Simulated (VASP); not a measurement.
# Cs8Pb8Br23 (a cell with a defect) in VASP: single point with PBEsol

Aim: the single point of Cs8Pb8Br23 (a cell with a defect) with PBEsol.

Program: VASP 6.6.1. These are calculated values, not measurements. Logs are shortened: lines on timing, memory, paths and dates and some standing lists are left out, and cuts for length are marked.

## Step 1: The cell of the first run

The cell holds a defect, 39 atoms: a = 11.740 Å, b = 11.740 Å, c = 11.740 Å, α = 90.00°, β = 90.00°, γ = 90.00°.

## Step 2: Single point, PBEsol

The input, INCAR:

```
  ALGO = Normal
  EDIFF = 1E-7
  ENCUT = 520
  GGA = PS
  ISIF = 2
  ISMEAR = 0
  LASPH = T
  LCHARG = F
  LREAL = Auto
  LUSENCCL = F
  LWAVE = F
  NBANDS = 198
  NELECT = 344.0
  NELM = 60
  PREC = Accurate
  SIGMA = 0.01
```

The input, KPOINTS:

```
k-points
0
Gamma
  2 2 2
```

The input, POSCAR:

```
Cs8Pb8Br23
1.0
   11.7400000000      0.0000000000      0.0000000000
    0.0000000000     11.7400000000      0.0000000000
    0.0000000000      0.0000000000     11.7400000000
Cs Pb Br
8 8 23
Direct
    0.0000000000     -0.0063172335     -0.0063172335
    0.0000000000     -0.0063172335      0.5063172335
    0.0000000000      0.5063172335     -0.0063172335
    0.0000000000      0.5063172335      0.5063172335
    0.5000000000     -0.0241729664     -0.0241729664
    0.5000000000     -0.0241729664      0.5241729664
    0.5000000000      0.5241729664     -0.0241729664
    0.5000000000      0.5241729664      0.5241729664
    0.2571818363      0.2500000000      0.2500000000
    0.2476349942      0.2500000000      0.7500000000
    0.2476349942      0.7500000000      0.2500000000
    0.2482395895      0.7500000000      0.7500000000
    0.7428181637      0.2500000000      0.2500000000
    0.7523650058      0.2500000000      0.7500000000
    0.7523650058      0.7500000000      0.2500000000
    0.7517604105      0.7500000000      0.7500000000
    0.0000000000      0.2500000000      0.7500000000
    0.0000000000      0.7500000000      0.2500000000
    0.0000000000      0.7500000000      0.7500000000
    0.5000000000      0.2500000000      0.2500000000
    0.5000000000      0.2500000000      0.7500000000
    0.5000000000      0.7500000000      0.2500000000
    0.5000000000      0.7500000000      0.7500000000
    0.2108754117      0.0035856845      0.2500000000
    0.2625243647     -0.0003531646      0.7500000000
    0.2108754117      0.4964143155      0.2500000000
    0.2625243647      0.5003531646      0.7500000000
    0.7891245883      0.0035856845      0.2500000000
    0.7374756353     -0.0003531646      0.7500000000
    0.7891245883      0.4964143155      0.2500000000
    0.7374756353      0.5003531646      0.7500000000
    0.2108754117      0.2500000000      0.0035856845
    0.2108754117      0.2500000000      0.4964143155
    0.2625243647      0.7500000000     -0.0003531646
    0.2625243647      0.7500000000      0.5003531646
    0.7891245883      0.2500000000      0.0035856845
    0.7891245883      0.2500000000      0.4964143155
    0.7374756353      0.7500000000     -0.0003531646
    0.7374756353      0.7500000000      0.5003531646
```

Potentials or basis: VASP PAW PBE potentials, release 64 (Cs_sv, Pb_d, Br).

The run is started by

```
> cat potpaw_PBE.64/Cs_sv/POTCAR potpaw_PBE.64/Pb_d/POTCAR potpaw_PBE.64/Br/POTCAR > POTCAR
> mpirun -np 1 vasp_std > vasp.out
```

OUTCAR:

```text
EDIFF = 1E-7
   ENCUT = 520
   GGA = PS
   ISIF = 2
   ISMEAR = 0
   LASPH = T
   LREAL = Auto
   NELECT = 344.0
   NELM = 60
   PREC = Accurate

 ion  position               nearest neighbor table
   1  0.000  0.994  0.994-
   2  0.000  0.994  0.506-
   3  0.000  0.506  0.994-
   4  0.000  0.506  0.506-
   5  0.500  0.976  0.976-
   6  0.500  0.976  0.524-
   7  0.500  0.524  0.976-
   8  0.500  0.524  0.524-
   9  0.257  0.250  0.250-  20 2.85  24 2.94  26 2.94  32 2.94  33 2.94
  10  0.248  0.250  0.750-  17 2.91  25 2.94  27 2.94  21 2.96  32 3.01  33 3.01
  11  0.248  0.750  0.250-  18 2.91  34 2.94  35 2.94  22 2.96  24 3.01  26 3.01
  12  0.248  0.750  0.750-  19 2.91  25 2.94  27 2.94  34 2.94  35 2.94  23 2.96
  13  0.743  0.250  0.250-  20 2.85  28 2.94  30 2.94  36 2.94  37 2.94
  14  0.752  0.250  0.750-  17 2.91  29 2.94  31 2.94  21 2.96  36 3.01  37 3.01
  15  0.752  0.750  0.250-  18 2.91  38 2.94  39 2.94  22 2.96  28 3.01  30 3.01
  16  0.752  0.750  0.750-  19 2.91  29 2.94  31 2.94  38 2.94  39 2.94  23 2.96
  17  0.000  0.250  0.750-  10 2.91  14 2.91
  18  0.000  0.750  0.250-  11 2.91  15 2.91
  19  0.000  0.750  0.750-  12 2.91  16 2.91
  20  0.500  0.250  0.250-   9 2.85  13 2.85
  21  0.500  0.250  0.750-  10 2.96  14 2.96
  22  0.500  0.750  0.250-  11 2.96  15 2.96
[... 15 lines left out ...]
  38  0.737  0.750  1.000-  16 2.94  15 2.94
  39  0.737  0.750  0.500-  16 2.94  15 2.94

  LATTYP: Found a simple cubic cell.
 ALAT       =    11.7400000000

  Lattice vectors:

 A1 = (  11.7400000000,   0.0000000000,   0.0000000000)
 A2 = (   0.0000000000,  11.7400000000,   0.0000000000)
 A3 = (   0.0000000000,   0.0000000000,  11.7400000000)

Analysis of symmetry for initial positions (statically):
=====================================================================
 Subroutine PRICEL returns:
 Original cell was already a primitive cell.

 Routine SETGRP: Setting up the symmetry group for a
 simple cubic supercell.

 Subroutine GETGRP returns: Found 16 space group operations
 (whereof  4 operations were pure point group operations)
 out of a pool of 48 trial point group operations.

The static configuration has the point symmetry C_2v.
 The point group associated with its full space group is D_4h.

Analysis of symmetry for dynamics (positions and initial velocities):
=====================================================================
 Subroutine PRICEL returns:
 Original cell was already a primitive cell.

 Routine SETGRP: Setting up the symmetry group for a
 simple cubic supercell.

 Subroutine GETGRP returns: Found 16 space group operations
 (whereof  4 operations were pure point group operations)
 out of a pool of 48 trial point group operations.

The dynamic configuration has the point symmetry C_2v.
 The point group associated with its full space group is D_4h.

 Subroutine INISYM returns: Found 16 space group operations
 (whereof  4 operations are pure point group operations),
 and found     1 'primitive' translations

----------------------------------------------------------------------------------------

                                     Primitive cell

  volume of cell :    1618.0960

  direct lattice vectors                    reciprocal lattice vectors
    11.740000000  0.000000000  0.000000000     0.085178876  0.000000000  0.000000000
     0.000000000 11.740000000  0.000000000     0.000000000  0.085178876  0.000000000
     0.000000000  0.000000000 11.740000000     0.000000000  0.000000000  0.085178876

  length of vectors
    11.740000000 11.740000000 11.740000000     0.085178876  0.085178876  0.085178876

  position of ions in fractional coordinates (direct lattice)
     0.000000000  0.993682767  0.993682767
     0.000000000  0.993682767  0.506317233
     0.000000000  0.506317233  0.993682767
     0.000000000  0.506317233  0.506317233
     0.500000000  0.975827034  0.975827034
     0.500000000  0.975827034  0.524172966
[... 31 lines left out ...]
     0.737475635  0.750000000  0.999646835
     0.737475635  0.750000000  0.500353165

  ion indices of the primitive-cell ions
   primitive index   ion index
                 1           1
                 2           2
                 3           3
                 4           4
                 5           5
                 6           6
[... 31 lines left out ...]
                38          38
                39          39

----------------------------------------------------------------------------------------

 KPOINTS: k-points

Automatic generation of k-mesh.
 Grid dimensions read from file:
 generate k-points for:    2    2    2

 Generating k-lattice:

  Cartesian coordinates                     Fractional coordinates (reciprocal lattice)
     0.042589438  0.000000000  0.000000000     0.500000000  0.000000000  0.000000000
     0.000000000  0.042589438  0.000000000     0.000000000  0.500000000  0.000000000
     0.000000000  0.000000000  0.042589438     0.000000000  0.000000000  0.500000000

  Length of vectors
     0.042589438  0.042589438  0.042589438

  Shift w.r.t. Gamma in fractional coordinates (k-lattice)
     0.000000000  0.000000000  0.000000000

 Subroutine IBZKPT returns following result:
 ===========================================

 Found      6 irreducible k-points:

 Following reciprocal coordinates:
            Coordinates               Weight
  0.000000  0.000000  0.000000      1.000000
  0.500000  0.000000  0.000000      1.000000
  0.000000  0.500000  0.000000      2.000000
  0.500000  0.500000  0.000000      2.000000
  0.000000  0.500000  0.500000      1.000000
  0.500000  0.500000  0.500000      1.000000
   k-points           NKPTS =      6   k-points in BZ     NKDIM =      6   number of bands    NBANDS=    198
   number of dos      NEDOS =    301   number of ions     NIONS =     39
   total plane-waves  NPLWV = 729000
   dimension x,y,z NGX =    90 NGY =   90 NGZ =   90
   dimension x,y,z NGXF=   180 NGYF=  180 NGZF=  180
   ions per type =               8   8  23
   NGX,Y,Z   is equivalent  to a cutoff of  12.74, 12.74, 12.74 a.u.
   NGXF,Y,Z  is equivalent  to a cutoff of  25.49, 25.49, 25.49 a.u.
 SYSTEM =  unknown system
   PREC   = accura    normal or accurate (medium, high low for compatibility)
   ISTART =      0    job   : 0-new  1-cont  2-samecut
   ICHARG =      2    charge: 1-file 2-atom 10-const
   ISPIN  =      1    spin polarized calculation?
   LNONCOLLINEAR =      F non collinear calculations
   LSORBIT =      F    spin-orbit coupling
   LASPH  =      T    aspherical Exc in radial PAW
   ENCUT  =  520.0 eV  38.22 Ry    6.18 a.u.  21.83 21.83 21.83*2*pi/ulx,y,z
   NELM   =     60;   NELMIN=  2; NELMDL= -5     # of ELM steps
   EDIFF  = 0.1E-06   stopping-criterion for ELM
   LREAL  =      T    real-space projection
   EDIFFG = 0.1E-05   stopping-criterion for IOM
   NSW    =      0    number of steps for IOM
   IBRION =     -1    ionic relax: 0-MD 1-quasi-New 2-CG
   NFREE  =      0    steps in history (QN), initial steepest desc. (CG)
   ISIF   =      2    stress and relaxation
   ISYM   =      2    0-nonsym 1-usesym 2-fastsym
   POTIM  = 0.5000    time-step for ionic-motion
   TEBEG  =    0.0;   TEEND  =   0.0 temperature during run
   PSTRESS=    0.0 pullay stress
   NELECT =     344.0000    total number of electrons
   NUPDOWN=      -1.0000    fix difference up-down
   EMIN   =  10.00;   EMAX   =-10.00  energy-range for DOS
   EFERMI =   0.00;   METHOD = LEGACY
   ISMEAR =     0;   SIGMA  =   0.01  broadening in eV -4-tet -1-fermi 0-gaus
   EFERMI_NEDOS =   21; number of points for ismear=-14 and -15
   IALGO  =     38    algorithm
   IMIX   =      4    mixing-type and parameters
     AMIX     =   0.40;   BMIX     =  1.00
     AMIX_MAG =   1.60;   BMIX_MAG =  1.00
  volume/ion in A,a.u.               =      41.49       279.99
  Fermi-wavevector in a.u.,A,eV,Ry     =   0.977071  1.846397 12.989049  0.954668
  Thomas-Fermi vector in A             =   2.107740
   LORBIT       =      0    0 simple, 1 ext, 2 COOP (PROOUT), +10 PAW based schemes
   GGA     = PS    functional components
   LHFCALC =     F    Hartree Fock is set to
   AEXX    =    0.0000 exact exchange contribution
   IVDW    =     0    specifies the selected vdW correction
   LEPSILON=     F    determine dielectric tensor
   LRPA    =     F    only Hartree local field effects (RPA)
 non-spin polarized calculation
 Gauss-broadening in eV      SIGMA  =   0.01
  energy-cutoff  :      520.00
  volume of cell :     1618.10
 maximum number of plane-waves:     43588
 NGX is ok and might be reduce to    90
   NGX = 43   NGY = 43   NGZ = 43

 number of electron     343.9999996 magnetization

 Free energy of the ion-electron system (eV)
  ---------------------------------------------------
  ext. energy  EPLUGINS =         0.00000000
  ---------------------------------------------------
  free energy    TOTEN  =      -132.22149180 eV

  energy without entropy =     -132.22149180  energy(sigma->0) =     -132.22149180

 E-fermi :   0.9374     XC(G=0):  -7.6588

 val. band max:        0.8886677540   @ k =   0.0000   0.0000   0.0000
 cond. band min:       2.3677413889   @ k =   0.0000   0.5000   0.5000
 fundamental gap:      1.4790736349
 Fermi energy:         0.9373658251

 k-point     1 :       0.0000    0.0000    0.0000
  band No.  band energies     occupation
      1     -20.2692      2.00000
      2     -20.2667      2.00000
      3     -20.2667      2.00000
      4     -20.2646      2.00000
      5     -20.1294      2.00000
      6     -20.1282      2.00000
[... 1111 lines left out ...]
    183       4.5781      0.00000
    184       4.5781      0.00000
 [bands above 184 left out]

------------------------ aborting loop because EDIFF is reached ----------------------------------------

  FORCE on cell =-STRESS in cart. coord.  units (eV):
  Direction    XX          YY          ZZ          XY          YZ          ZX
  --------------------------------------------------------------------------------------
  -------------------------------------------------------------------------------------
  Total       -4.4225399     -6.6624225     -6.6624225      0.0000000      0.0000000      0.0000000
  in kB       -4.3790313     -6.5968782     -6.5968782      0.0000000      0.0000000      0.0000000
  external PRESSURE =      -5.8575959 kB  Pullay stress =       0.0000000 kB

 VOLUME and BASIS-vectors are now :
 -----------------------------------------------------------------------------
  energy-cutoff  :      520.00
  volume of cell :     1618.10
      direct lattice vectors                 reciprocal lattice vectors
    11.740000000  0.000000000  0.000000000     0.085178876  0.000000000  0.000000000
     0.000000000 11.740000000  0.000000000     0.000000000  0.085178876  0.000000000
     0.000000000  0.000000000 11.740000000     0.000000000  0.000000000  0.085178876

 POSITION                                       TOTAL-FORCE (eV/Angst)
 -----------------------------------------------------------------------------------
      0.00000     11.66584     11.66584        -0.000000     -0.000031     -0.000031
      0.00000     11.66584      5.94416         0.000000     -0.000031      0.000031
      0.00000      5.94416     11.66584         0.000000      0.000031     -0.000031
      0.00000      5.94416      5.94416         0.000000      0.000031      0.000031
      5.87000     11.45621     11.45621         0.000000      0.002534      0.002534
      5.87000     11.45621      6.15379         0.000000      0.002534     -0.002534
[... 31 lines left out ...]
      8.65796      8.80500     11.73585         0.005695      0.000000     -0.002512
      8.65796      8.80500      5.87415         0.005695      0.000000      0.002512
 -----------------------------------------------------------------------------------
    total drift:                               -0.000000     -0.000000     -0.000000

  FREE ENERGIE OF THE ION-ELECTRON SYSTEM (eV)
  ---------------------------------------------------
  free  energy   TOTEN  =      -132.2214918015 eV

  energy  without entropy=     -132.2214918015  energy(sigma->0) =     -132.22149180
```

Run time: 6.5 min. Hardware: 1 × NVIDIA H100 80GB with 1 thread of AMD EPYC 7R13 (Zen 3), shared host; peak memory 2.6 GiB.

What came out:

```yaml
Free_energy: -132.2215 eV
Largest_force: 0.011 eV/Å
```

Forces on the atoms (eV/Å):
```
Cs   0.000  0.000  0.000
Cs   0.000  0.000  0.000
Cs   0.000  0.000  0.000
Cs   0.000  0.000  0.000
Cs   0.000  0.003  0.003
Cs   0.000  0.003 -0.003
Cs   0.000 -0.003  0.003
Cs   0.000 -0.003 -0.003
Pb  -0.011  0.000  0.000
Pb  -0.010  0.000  0.000
Pb  -0.010  0.000  0.000
Pb  -0.002  0.000  0.000
Pb   0.011  0.000  0.000
Pb   0.010  0.000  0.000
Pb   0.010  0.000  0.000
Pb   0.002  0.000  0.000
Br   0.000  0.000  0.000
Br   0.000  0.000  0.000
Br   0.000  0.000  0.000
Br   0.000  0.000  0.000
Br   0.000  0.000  0.000
Br   0.000  0.000  0.000
Br   0.000  0.000  0.000
Br   0.005  0.003  0.000
Br  -0.006 -0.003  0.000
Br   0.005 -0.003  0.000
Br  -0.006  0.003  0.000
Br  -0.005  0.003  0.000
Br   0.006 -0.003  0.000
Br  -0.005 -0.003  0.000
Br   0.006  0.003  0.000
Br   0.005  0.000  0.003
Br   0.005  0.000 -0.003
Br  -0.006  0.000 -0.003
Br  -0.006  0.000  0.003
Br  -0.005  0.000  0.003
Br  -0.005  0.000 -0.003
Br   0.006  0.000 -0.003
Br   0.006  0.000  0.003
```

Caveat: the cell carries a net charge on a neutralising background, which shifts energy and pressure; the cell is charged against a uniform background, so pressure and absolute levels hang on convention; the PAW data sets were made with another functional, which shifts forces and pressure a little; spin-orbit coupling is left out, which moves the levels of the heavy elements.
